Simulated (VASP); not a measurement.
# LaAs2Rh2 (P4/nmm) in VASP: single point with PBEsol

Aim: the single point of LaAs2Rh2 with PBEsol.

All numbers are computed with VASP 6.6.1; they aren't measurements. Logs are shortened: lines on timing, memory, paths and dates and some standing lists are left out, and cuts for length are marked.

**1. The cell of the first run**

Symmetry: P4/nmm, No. 129, tetragonal system. Conventional cell: a = 4.347 Å, b = 4.347 Å, c = 9.869 Å, α = 90.00°, β = 90.00°, γ = 90.00°. La (site symmetry 4mm) has 9 As at 3.26 to 3.84 Å and 9 Rh at 3.32 to 3.57 Å within 4.3 Å. Within 3.2 Å of As (site symmetry -4m2) lie 4 Rh at 2.46 Å and 4 As at 3.07 Å. As (site symmetry 4mm) has 5 Rh at 2.46 to 2.55 Å and 4 La at 3.29 Å within 3.3 Å. Rh (site symmetry -4m2) has 4 As at 2.55 Å and 4 Rh at 3.07 Å and 4 La at 3.32 Å within 3.4 Å. Rh (site symmetry 4mm) has 5 As at 2.46 Å within 3.2 Å.

**2. Single point, PBEsol**

INCAR reads:

```
PREC = Accurate
ENCUT = 520
EDIFF = 1E-7
ISMEAR = 0
SIGMA = 0.1
LREAL = False
LASPH = True
NELM = 100
ALGO = Fast
ISIF = 2
LWAVE = False
LCHARG = False
GGA = PS
NBANDS = 62
```

KPOINTS reads:

```
regular mesh
0
Gamma
  4 4 2
```

POSCAR reads:

```
LaAs2Rh2
1.0
    4.3467989500      0.0000000000      0.0000000000
    0.0000000000      4.3467989500      0.0000000000
    0.0000000000      0.0000000000      9.8689311600
La As Rh
2 4 4
Direct
    0.0000000000      0.5000000000      0.2542697100
    0.5000000000      0.0000000000      0.7457302900
    0.0000000000      0.0000000000      0.5000000000
    0.5000000000      0.5000000000      0.5000000000
    0.0000000000      0.5000000000      0.8656575400
    0.5000000000      0.0000000000      0.1343424600
    0.0000000000      0.0000000000      0.0000000000
    0.5000000000      0.5000000000      0.0000000000
    0.0000000000      0.5000000000      0.6160607000
    0.5000000000      0.0000000000      0.3839393000
```

Potentials or basis: VASP PAW PBE potentials, release 64 (La, As, Rh_pv).

Started as:

```console
$ cat potpaw_PBE.64/La/POTCAR potpaw_PBE.64/As/POTCAR potpaw_PBE.64/Rh_pv/POTCAR > POTCAR
$ mpirun -np 1 vasp_std > vasp.out
```

OUTCAR:

```text
PREC = Accurate
   ENCUT = 520
   EDIFF = 1E-7
   ISMEAR = 0
   LREAL = False
   LASPH = True
   NELM = 100
   ISIF = 2
   GGA = PS

 ion  position               nearest neighbor table
   1  0.000  0.500  0.254-   3 3.26   4 3.26   3 3.26   4 3.26   6 3.29   6 3.29   6 3.29   6 3.29
                             7 3.32   8 3.32   8 3.32   7 3.32  10 3.33  10 3.33  10 3.33  10 3.33
   2  0.500  0.000  0.746-   3 3.26   4 3.26   4 3.26   3 3.26   5 3.29   5 3.29   5 3.29   5 3.29
                             7 3.32   8 3.32   7 3.32   8 3.32   9 3.33   9 3.33   9 3.33   9 3.33
   3  0.000  0.000  0.500-   9 2.46  10 2.46   9 2.46  10 2.46   1 3.26   1 3.26   2 3.26   2 3.26

   4  0.500  0.500  0.500-   9 2.46  10 2.46  10 2.46   9 2.46   2 3.26   1 3.26   1 3.26   2 3.26

   5  0.000  0.500  0.866-   9 2.46   8 2.55   7 2.55   7 2.55   8 2.55   2 3.29   2 3.29   2 3.29
                             2 3.29
   6  0.500  0.000  0.134-  10 2.46   8 2.55   7 2.55   8 2.55   7 2.55   1 3.29   1 3.29   1 3.29
                             1 3.29
   7  0.000  0.000  0.000-   5 2.55   6 2.55   5 2.55   6 2.55   8 3.07   8 3.07   8 3.07   8 3.07
                             2 3.32   1 3.32   2 3.32   1 3.32
   8  0.500  0.500  0.000-   5 2.55   6 2.55   6 2.55   5 2.55   7 3.07   7 3.07   7 3.07   7 3.07
                             1 3.32   2 3.32   2 3.32   1 3.32
   9  0.000  0.500  0.616-   3 2.46   4 2.46   3 2.46   4 2.46   5 2.46   2 3.33   2 3.33   2 3.33
                             2 3.33
  10  0.500  0.000  0.384-   3 2.46   4 2.46   4 2.46   3 2.46   6 2.46   1 3.33   1 3.33   1 3.33
                             1 3.33

  LATTYP: Found a simple tetragonal cell.
 ALAT       =     4.3467989500
 C/A-ratio  =     2.2703905273

  Lattice vectors:

 A1 = (   4.3467989500,   0.0000000000,   0.0000000000)
 A2 = (   0.0000000000,   4.3467989500,   0.0000000000)
 A3 = (   0.0000000000,   0.0000000000,   9.8689311600)

Analysis of symmetry for initial positions (statically):
=====================================================================
 Subroutine PRICEL returns:
 Original cell was already a primitive cell.

 Routine SETGRP: Setting up the symmetry group for a
 simple tetragonal supercell.

 Subroutine GETGRP returns: Found 16 space group operations
 (whereof  8 operations were pure point group operations)
 out of a pool of 16 trial point group operations.

The static configuration has the point symmetry D_2d.
 The point group associated with its full space group is D_4h.

Analysis of symmetry for dynamics (positions and initial velocities):
=====================================================================
 Subroutine PRICEL returns:
 Original cell was already a primitive cell.

 Routine SETGRP: Setting up the symmetry group for a
 simple tetragonal supercell.

 Subroutine GETGRP returns: Found 16 space group operations
 (whereof  8 operations were pure point group operations)
 out of a pool of 16 trial point group operations.

The dynamic configuration has the point symmetry D_2d.
 The point group associated with its full space group is D_4h.

 Subroutine INISYM returns: Found 16 space group operations
 (whereof  8 operations are pure point group operations),
 and found     1 'primitive' translations

----------------------------------------------------------------------------------------

                                     Primitive cell

  volume of cell :     186.4701

  direct lattice vectors                    reciprocal lattice vectors
     4.346798950  0.000000000  0.000000000     0.230054348  0.000000000  0.000000000
     0.000000000  4.346798950  0.000000000     0.000000000  0.230054348  0.000000000
     0.000000000  0.000000000  9.868931160     0.000000000  0.000000000  0.101328096

  length of vectors
     4.346798950  4.346798950  9.868931160     0.230054348  0.230054348  0.101328096

  position of ions in fractional coordinates (direct lattice)
     0.000000000  0.500000000  0.254269710
     0.500000000  0.000000000  0.745730290
     0.000000000  0.000000000  0.500000000
     0.500000000  0.500000000  0.500000000
     0.000000000  0.500000000  0.865657540
     0.500000000  0.000000000  0.134342460
     0.000000000  0.000000000  0.000000000
     0.500000000  0.500000000  0.000000000
     0.000000000  0.500000000  0.616060700
     0.500000000  0.000000000  0.383939300

  ion indices of the primitive-cell ions
   primitive index   ion index
                 1           1
                 2           2
                 3           3
                 4           4
                 5           5
                 6           6
                 7           7
                 8           8
                 9           9
                10          10

----------------------------------------------------------------------------------------

 KPOINTS: regular mesh

Automatic generation of k-mesh.
 Grid dimensions read from file:
 generate k-points for:    4    4    2

 Generating k-lattice:

  Cartesian coordinates                     Fractional coordinates (reciprocal lattice)
     0.057513587  0.000000000  0.000000000     0.250000000  0.000000000  0.000000000
     0.000000000  0.057513587  0.000000000     0.000000000  0.250000000  0.000000000
     0.000000000  0.000000000  0.050664048     0.000000000  0.000000000  0.500000000

  Length of vectors
     0.057513587  0.057513587  0.050664048

  Shift w.r.t. Gamma in fractional coordinates (k-lattice)
     0.000000000  0.000000000  0.000000000

 Subroutine IBZKPT returns following result:
 ===========================================

 Found     12 irreducible k-points:

 Following reciprocal coordinates:
            Coordinates               Weight
  0.000000  0.000000  0.000000      1.000000
  0.250000  0.000000  0.000000      4.000000
  0.500000  0.000000  0.000000      2.000000
  0.250000  0.250000  0.000000      4.000000
  0.500000  0.250000  0.000000      4.000000
  0.500000  0.500000  0.000000      1.000000
  0.000000  0.000000  0.500000      1.000000
  0.250000  0.000000  0.500000      4.000000
  0.500000  0.000000  0.500000      2.000000
  0.250000  0.250000  0.500000      4.000000
  0.500000  0.250000  0.500000      4.000000
  0.500000  0.500000  0.500000      1.000000
   k-points           NKPTS =     12   k-points in BZ     NKDIM =     12   number of bands    NBANDS=     62
   number of dos      NEDOS =    301   number of ions     NIONS =     10
   total plane-waves  NPLWV =  81920
   dimension x,y,z NGX =    32 NGY =   32 NGZ =   80
   dimension x,y,z NGXF=    64 NGYF=   64 NGZF=  160
   ions per type =               2   4   4
   NGX,Y,Z   is equivalent  to a cutoff of  12.24, 12.24, 13.48 a.u.
   NGXF,Y,Z  is equivalent  to a cutoff of  24.48, 24.48, 26.95 a.u.
 SYSTEM =  unknown system
   PREC   = accura    normal or accurate (medium, high low for compatibility)
   ISTART =      0    job   : 0-new  1-cont  2-samecut
   ICHARG =      2    charge: 1-file 2-atom 10-const
   ISPIN  =      1    spin polarized calculation?
   LNONCOLLINEAR =      F non collinear calculations
   LSORBIT =      F    spin-orbit coupling
   LASPH  =      T    aspherical Exc in radial PAW
   ENCUT  =  520.0 eV  38.22 Ry    6.18 a.u.   8.08  8.08 18.35*2*pi/ulx,y,z
   NELM   =    100;   NELMIN=  2; NELMDL= -5     # of ELM steps
   EDIFF  = 0.1E-06   stopping-criterion for ELM
   LREAL  =      F    real-space projection
   EDIFFG = 0.1E-05   stopping-criterion for IOM
   NSW    =      0    number of steps for IOM
   IBRION =     -1    ionic relax: 0-MD 1-quasi-New 2-CG
   NFREE  =      0    steps in history (QN), initial steepest desc. (CG)
   ISIF   =      2    stress and relaxation
   ISYM   =      2    0-nonsym 1-usesym 2-fastsym
   POTIM  = 0.5000    time-step for ionic-motion
   TEBEG  =    0.0;   TEEND  =   0.0 temperature during run
   PSTRESS=    0.0 pullay stress
   NELECT =     102.0000    total number of electrons
   NUPDOWN=      -1.0000    fix difference up-down
   EMIN   =  10.00;   EMAX   =-10.00  energy-range for DOS
   EFERMI =   0.00;   METHOD = LEGACY
   ISMEAR =     0;   SIGMA  =   0.10  broadening in eV -4-tet -1-fermi 0-gaus
   EFERMI_NEDOS =   21; number of points for ismear=-14 and -15
   IALGO  =     68    algorithm
   IMIX   =      4    mixing-type and parameters
     AMIX     =   0.40;   BMIX     =  1.00
     AMIX_MAG =   1.60;   BMIX_MAG =  1.00
  volume/ion in A,a.u.               =      18.65       125.84
  Fermi-wavevector in a.u.,A,eV,Ry     =   1.338870  2.530098 24.389442  1.792573
  Thomas-Fermi vector in A             =   2.467307
   LORBIT       =      0    0 simple, 1 ext, 2 COOP (PROOUT), +10 PAW based schemes
   GGA     = PS    functional components
   LHFCALC =     F    Hartree Fock is set to
   AEXX    =    0.0000 exact exchange contribution
   IVDW    =     0    specifies the selected vdW correction
   LEPSILON=     F    determine dielectric tensor
   LRPA    =     F    only Hartree local field effects (RPA)
 non-spin polarized calculation
 RMM-DIIS sequential band-by-band and
 Gauss-broadening in eV      SIGMA  =   0.10
  energy-cutoff  :      520.00
  volume of cell :      186.47
 maximum number of plane-waves:      5056
   NGX = 17   NGY = 17   NGZ = 37

 number of electron     102.0000041 magnetization

 Free energy of the ion-electron system (eV)
  ---------------------------------------------------
  ext. energy  EPLUGINS =         0.00000000
  ---------------------------------------------------
  free energy    TOTEN  =       -73.66137966 eV

  energy without entropy =      -73.60487621  energy(sigma->0) =      -73.63312794

 E-fermi :   9.2222     XC(G=0): -11.7965

 val. band max:        9.2157340724   @ k =   0.2500   0.2500   0.5000
 cond. band min:       9.2338494222   @ k =   0.2500   0.0000   0.5000
 fundamental gap:      0.0181153499
 Fermi energy:         9.2222479684

 k-point     1 :       0.0000    0.0000    0.0000
  band No.  band energies     occupation
      1     -37.1620      2.00000
      2     -37.1620      2.00000
      3     -37.0835      2.00000
      4     -37.0835      2.00000
      5     -37.0780      2.00000
      6     -37.0780      2.00000
[... 769 lines left out ...]
     61      11.7532      0.00000
     62      11.7738      0.00000

------------------------ aborting loop because EDIFF is reached ----------------------------------------

  FORCE on cell =-STRESS in cart. coord.  units (eV):
  Direction    XX          YY          ZZ          XY          YZ          ZX
  --------------------------------------------------------------------------------------
  -------------------------------------------------------------------------------------
  Total       -4.7231877     -4.7231877     -3.1198328      0.0000000      0.0000000     -0.0000000
  in kB      -40.5822907    -40.5822907    -26.8060411      0.0000000      0.0000000     -0.0000000
  external PRESSURE =     -35.9902075 kB  Pullay stress =       0.0000000 kB

 VOLUME and BASIS-vectors are now :
 -----------------------------------------------------------------------------
  energy-cutoff  :      520.00
  volume of cell :      186.47
      direct lattice vectors                 reciprocal lattice vectors
     4.346798950  0.000000000  0.000000000     0.230054348  0.000000000  0.000000000
     0.000000000  4.346798950  0.000000000     0.000000000  0.230054348  0.000000000
     0.000000000  0.000000000  9.868931160     0.000000000  0.000000000  0.101328096

 POSITION                                       TOTAL-FORCE (eV/Angst)
 -----------------------------------------------------------------------------------
      0.00000      2.17340      2.50937         0.000000     -0.000000      0.218375
      2.17340      0.00000      7.35956        -0.000000     -0.000000     -0.218375
      0.00000      0.00000      4.93447         0.000000     -0.000000      0.000000
      2.17340      2.17340      4.93447        -0.000000     -0.000000      0.000000
      0.00000      2.17340      8.54311        -0.000000     -0.000000     -0.086719
      2.17340      0.00000      1.32582         0.000000     -0.000000      0.086719
      0.00000      0.00000      0.00000         0.000000      0.000000      0.000000
      2.17340      2.17340      0.00000         0.000000      0.000000      0.000000
      0.00000      2.17340      6.07986        -0.000000     -0.000000      0.019798
      2.17340      0.00000      3.78907         0.000000     -0.000000     -0.019798
 -----------------------------------------------------------------------------------
    total drift:                                0.000000     -0.000000     -0.000000

  FREE ENERGIE OF THE ION-ELECTRON SYSTEM (eV)
  ---------------------------------------------------
  free  energy   TOTEN  =       -73.6613796623 eV

  energy  without entropy=      -73.6048762116  energy(sigma->0) =      -73.63312794
```

It took 6 min on 1 thread of Intel Xeon 6975P-C (Granite Rapids), shared host; peak memory 0.36 GiB.

Results:

```yaml
Free_energy: -73.6614 eV
Pressure: -3.6 GPa
Largest_force: 0.218 eV/Å
Band_gap_on_the_k_mesh: zero (band 51 reaches 9.84 eV, above the bottom of band 52 at 8.01 eV)
```

Forces on the atoms (eV/Å):
```
La   0.000  0.000  0.218
La   0.000  0.000 -0.218
As   0.000  0.000  0.000
As   0.000  0.000  0.000
As   0.000  0.000 -0.087
As   0.000  0.000  0.087
Rh   0.000  0.000  0.000
Rh   0.000  0.000  0.000
Rh   0.000  0.000  0.020
Rh   0.000  0.000 -0.020
```

Caveat: the k points lie up to 0.36 Å⁻¹ apart; the PAW data sets were made with another functional, which shifts forces and pressure a little; spin-orbit coupling is left out, which moves the levels of the heavy elements.
